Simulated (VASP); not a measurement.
# TaRu (P4/mmm) in VASP: further runs, part 2 of 2

VASP 6.6.1.

### 4 Single point, PBEsol

Input file INCAR:

```
SYSTEM = TaRu
  PREC = Accurate
  ENCUT = 520
  EDIFF = 1E-7
  ISMEAR = 0
  SIGMA = 0.15
  LREAL = .FALSE.
  LASPH = .TRUE.
  NELM = 80
  ALGO = Fast
  ISIF = 2
  LWAVE = .FALSE.
  LCHARG = .TRUE.
  GGA = PS
  LELF = .TRUE.
  LVHAR = .TRUE.
  NBANDS = 20
```

Input file KPOINTS:

```
Automatic mesh
0
G
  16 16 16
  0 0 0
```

Input file POSCAR:

```
TaRu
1.0
    2.7841009411      0.0000000000      0.0000000000
    0.0000000000      2.7841009411      0.0000000000
    0.0000000000      0.0000000000      4.1761514117
Ta Ru
1 1
Direct
    0.5000000000      0.5000000000      0.5000000000
    0.0000000000      0.0000000000      0.0000000000
```

Potentials or basis: VASP PAW PBE potentials, release 64 (Ta_pv, Ru_pv).

Run with:

```sh
> cat potpaw_PBE.64/Ta_pv/POTCAR potpaw_PBE.64/Ru_pv/POTCAR > POTCAR
> mpirun -np 1 vasp_std > vasp.out
```

OUTCAR:

```text
SYSTEM = TaRu
   PREC = Accurate
   ENCUT = 520
   EDIFF = 1E-7
   ISMEAR = 0
   LREAL = .FALSE.
   LASPH = .TRUE.
   NELM = 80
   ISIF = 2
   GGA = PS

 ion  position               nearest neighbor table
   1  0.500  0.500  0.500-   2 2.87   2 2.87   2 2.87   2 2.87   2 2.87   2 2.87   2 2.87   2 2.87

   2  0.000  0.000  0.000-   1 2.87   1 2.87   1 2.87   1 2.87   1 2.87   1 2.87   1 2.87   1 2.87

  LATTYP: Found a simple tetragonal cell.
 ALAT       =     2.7841009411
 C/A-ratio  =     1.5000000000

  Lattice vectors:

 A1 = (   2.7841009411,   0.0000000000,   0.0000000000)
 A2 = (   0.0000000000,   2.7841009411,   0.0000000000)
 A3 = (   0.0000000000,   0.0000000000,   4.1761514117)

Analysis of symmetry for initial positions (statically):
=====================================================================
 Subroutine PRICEL returns:
 Original cell was already a primitive cell.

 Routine SETGRP: Setting up the symmetry group for a
 simple tetragonal supercell.

 Subroutine GETGRP returns: Found 16 space group operations
 (whereof 16 operations were pure point group operations)
 out of a pool of 16 trial point group operations.

The static configuration has the point symmetry D_4h.

Analysis of symmetry for dynamics (positions and initial velocities):
=====================================================================
 Subroutine PRICEL returns:
 Original cell was already a primitive cell.

 Routine SETGRP: Setting up the symmetry group for a
 simple tetragonal supercell.

 Subroutine GETGRP returns: Found 16 space group operations
 (whereof 16 operations were pure point group operations)
 out of a pool of 16 trial point group operations.

The dynamic configuration has the point symmetry D_4h.

 Subroutine INISYM returns: Found 16 space group operations
 (whereof 16 operations are pure point group operations),
 and found     1 'primitive' translations

----------------------------------------------------------------------------------------
[... 111 lines left out ...]
   IMIX   =      4    mixing-type and parameters
     AMIX     =   0.40;   BMIX     =  1.00
     AMIX_MAG =   1.60;   BMIX_MAG =  1.00
  volume/ion in A,a.u.               =      16.19       109.22
  Fermi-wavevector in a.u.,A,eV,Ry     =   1.502010  2.838387 30.695199  2.256033
  Thomas-Fermi vector in A             =   2.613306
   LORBIT       =      0    0 simple, 1 ext, 2 COOP (PROOUT), +10 PAW based schemes
   GGA     = PS    functional components
   LHFCALC =     F    Hartree Fock is set to
   AEXX    =    0.0000 exact exchange contribution
   IVDW    =     0    specifies the selected vdW correction
   LEPSILON=     F    determine dielectric tensor
   LRPA    =     F    only Hartree local field effects (RPA)
 non-spin polarized calculation
 RMM-DIIS sequential band-by-band and
 Gauss-broadening in eV      SIGMA  =   0.15
  energy-cutoff  :      520.00
  volume of cell :       32.37
 maximum number of plane-waves:       895
 NGX is ok and might be reduce to    24
   NGX = 11   NGY = 11   NGZ = 15

 number of electron      25.0000000 magnetization

 Free energy of the ion-electron system (eV)
  ---------------------------------------------------
  ext. energy  EPLUGINS =         0.00000000
  ---------------------------------------------------
  free energy    TOTEN  =       -22.74580256 eV

  energy without entropy =      -22.72117396  energy(sigma->0) =      -22.73348826

 E-fermi :   8.1351     XC(G=0): -13.2564

 val. band max:        8.1346725398   @ k =   0.1875   0.1875   0.2500
 cond. band min:       8.1460736796   @ k =   0.5000   0.1875   0.3750
 fundamental gap:      0.0114011397
 Fermi energy:         8.1351168689

 k-point     1 :       0.0000    0.0000    0.0000
  band No.  band energies     occupation
      1     -34.1056      2.00000
      2     -33.8827      2.00000
      3     -33.8827      2.00000
      4     -25.9414      2.00000
      5     -25.4151      2.00000
      6     -25.4151      2.00000
[... 541 lines left out ...]
     19      19.7985      0.00000
     20      21.4503      0.00000

 [... further k-points ...]

------------------------ aborting loop because EDIFF is reached ----------------------------------------

  FORCE on cell =-STRESS in cart. coord.  units (eV):
  Direction    XX          YY          ZZ          XY          YZ          ZX
  --------------------------------------------------------------------------------------
  -------------------------------------------------------------------------------------
  Total       -0.7683153     -0.7683153     -4.7960562      0.0000000      0.0000000      0.0000000
  in kB      -38.0280364    -38.0280364   -237.3824753      0.0000000      0.0000000      0.0000000
  external PRESSURE =    -104.4795160 kB  Pullay stress =       0.0000000 kB

 VOLUME and BASIS-vectors are now :
 -----------------------------------------------------------------------------
  energy-cutoff  :      520.00
  volume of cell :       32.37
      direct lattice vectors                 reciprocal lattice vectors
     2.784100941  0.000000000  0.000000000     0.359182379  0.000000000  0.000000000
     0.000000000  2.784100941  0.000000000     0.000000000  0.359182379  0.000000000
     0.000000000  0.000000000  4.176151412     0.000000000  0.000000000  0.239454919

 POSITION                                       TOTAL-FORCE (eV/Angst)
 -----------------------------------------------------------------------------------
      1.39205      1.39205      2.08808         0.000000      0.000000      0.000000
      0.00000      0.00000      0.00000         0.000000      0.000000      0.000000
 -----------------------------------------------------------------------------------
    total drift:                                0.000000      0.000000      0.000000

  FREE ENERGIE OF THE ION-ELECTRON SYSTEM (eV)
  ---------------------------------------------------
  free  energy   TOTEN  =       -22.7458025584 eV

  energy  without entropy=      -22.7211739619  energy(sigma->0) =      -22.73348826
```

OSZICAR:

```text
N       E                     dE             d eps       ncg     rms          rms(c)
DAV:   1     0.227401482269E+03    0.22740E+03   -0.14114E+04 16200   0.128E+03
DAV:   2    -0.182530199666E+02   -0.24565E+03   -0.24040E+03 17580   0.397E+02
DAV:   3    -0.240007037264E+02   -0.57477E+01   -0.56738E+01 18932   0.619E+01
DAV:   4    -0.240478039776E+02   -0.47100E-01   -0.47060E-01 19080   0.558E+00
DAV:   5    -0.240487281147E+02   -0.92414E-03   -0.92399E-03 20176   0.667E-01    0.181E+01
RMM:   6    -0.232808087297E+02    0.76792E+00   -0.25365E+00 16601   0.120E+01    0.760E+00
RMM:   7    -0.232192643023E+02    0.61544E-01   -0.94349E-01 17236   0.630E+00    0.707E+00
RMM:   8    -0.227495758315E+02    0.46969E+00   -0.58374E-01 17084   0.550E+00    0.110E+00
RMM:   9    -0.227462745084E+02    0.33013E-02   -0.35754E-02 18685   0.128E+00    0.276E-01
RMM:  10    -0.227457716817E+02    0.50283E-03   -0.35552E-03 19031   0.473E-01    0.124E-01
RMM:  11    -0.227457862441E+02   -0.14562E-04   -0.69879E-04 20981   0.166E-01    0.641E-02
RMM:  12    -0.227458014921E+02   -0.15248E-04   -0.21438E-04 20518   0.936E-02    0.371E-02
RMM:  13    -0.227458006809E+02    0.81113E-06   -0.69203E-05 21799   0.487E-02    0.107E-02
RMM:  14    -0.227458020366E+02   -0.13557E-05   -0.17566E-05 22496   0.218E-02    0.339E-03
RMM:  15    -0.227458023525E+02   -0.31584E-06   -0.26868E-06 22545   0.936E-03    0.366E-03
RMM:  16    -0.227458026445E+02   -0.29201E-06   -0.64739E-07 17817   0.517E-03    0.707E-03
RMM:  17    -0.227458025010E+02    0.14347E-06   -0.26860E-07 15552   0.393E-03    0.316E-03
RMM:  18    -0.227458025584E+02   -0.57420E-07   -0.59939E-08 12142   0.163E-03
   1 F= -.22745803E+02 E0= -.22733488E+02  d E =-.246286E-01
```

stdout:

```text
POSCAR found type information on POSCAR TaRu
 POSCAR found :  2 types and       2 ions
 scaLAPACK will be used
 -----------------------------------------------------------------------------
|                                                                             |
|                                                                             |
|     You enforced a specific xc type in the INCAR file but a different       |
|     I HOPE YOU KNOW WHAT YOU ARE DOING!                                     |
|                                                                             |
 -----------------------------------------------------------------------------

 LDA part: xc-table for (Slater+PW92), standard interpolation
 POSCAR, INCAR and KPOINTS ok, starting setup
 FFT: planning ... GRIDC
 FFT: planning ... GRID_SOFT
 FFT: planning ... GRID
 WAVECAR not read
 entering main loop
WARNING in EDDRMM: call to ZHEGV failed, returncode =   6  3     19
```

Run time: 98 s. Hardware: 1 thread of Intel Xeon 6975P-C (Granite Rapids), shared host; peak memory 0.36 GiB.

Results:

```
Free energy            : -22.7458 eV
Pressure               : -10.4 GPa
Band gap on the k mesh : zero (an odd number of electrons rules out a gap without spin polarisation)
```

Stress tensor (GPa, compression positive):
```
 -3.80   0.00   0.00
  0.00  -3.80   0.00
  0.00   0.00 -23.74
```

Levels at points of the mesh, in eV from the Fermi level:
| k point | band 10 | band 11 | band 12 | band 13 | band 14 | band 15 | band 16 | band 17 |
| --- | --- | --- | --- | --- | --- | --- | --- | --- |
| (0.00, 0.00, 0.00) | -1.14 | -1.00 | -1.00 | 0.88 | 1.18 | 2.74 | 5.26 | 5.26 |
| (0.50, 0.00, 0.00) | -2.39 | -1.77 | -1.02 | -0.71 | 0.08 | 2.15 | 3.95 | 4.06 |
| (0.50, 0.50, 0.00) | -4.34 | 2.27 | 2.35 | 3.87 | 3.87 | 4.16 | 4.16 | 4.97 |
| (0.00, 0.00, 0.50) | -2.35 | -1.47 | -0.23 | -0.23 | 0.46 | 0.97 | 3.17 | 3.17 |
| (0.50, 0.00, 0.50) | -1.21 | -0.86 | -0.64 | 1.00 | 1.21 | 2.58 | 3.75 | 5.15 |
| (0.50, 0.50, 0.50) | -2.54 | -1.35 | -1.35 | -0.48 | 2.27 | 2.53 | 8.19 | 10.07 |

Caveat: the stress differs along the axes, from -24 to -4 GPa; the PAW data sets were made with another functional, which shifts forces and pressure a little; spin-orbit coupling is left out, which moves the levels of the heavy elements.

### 5 Overview

```tsv
cell	further INCAR settings	gap on the mesh (eV)	pressure (GPa)
a = 3.087, b = 3.087, c = 3.396 Å, 2 atoms	ALGO = Fast; EDIFF = 1e-07; NBANDS = 20	none	-11.0
a = 3.679, b = 3.679, c = 2.391 Å, 2 atoms	ALGO = Fast; EDIFF = 1e-06; NBANDS = 20	none	10.7
a = 2.784, b = 2.784, c = 4.176 Å, 2 atoms	ALGO = Fast; EDIFF = 1e-07; NBANDS = 20	none	-10.4
```

Alike in all rows: task single point; level PBEsol; potentials or basis VASP PAW PBE potentials, release 64 (Ta_pv, Ru_pv); no spin polarisation; k mesh 16 × 16 × 16; cutoff (eV) 520; smearing gaussian 0.15 eV.

Caveats: the PAW data sets were made with another functional, which shifts forces and pressure a little; spin-orbit coupling is left out, which moves the levels of the heavy elements; the cell stands under tension (at least some runs); the stress differs along the axes, from -12 to 56 GPa (at least some runs); the stress differs along the axes, from -24 to -4 GPa (at least some runs).

Absolute energies hang on the potentials; compare differences alone.
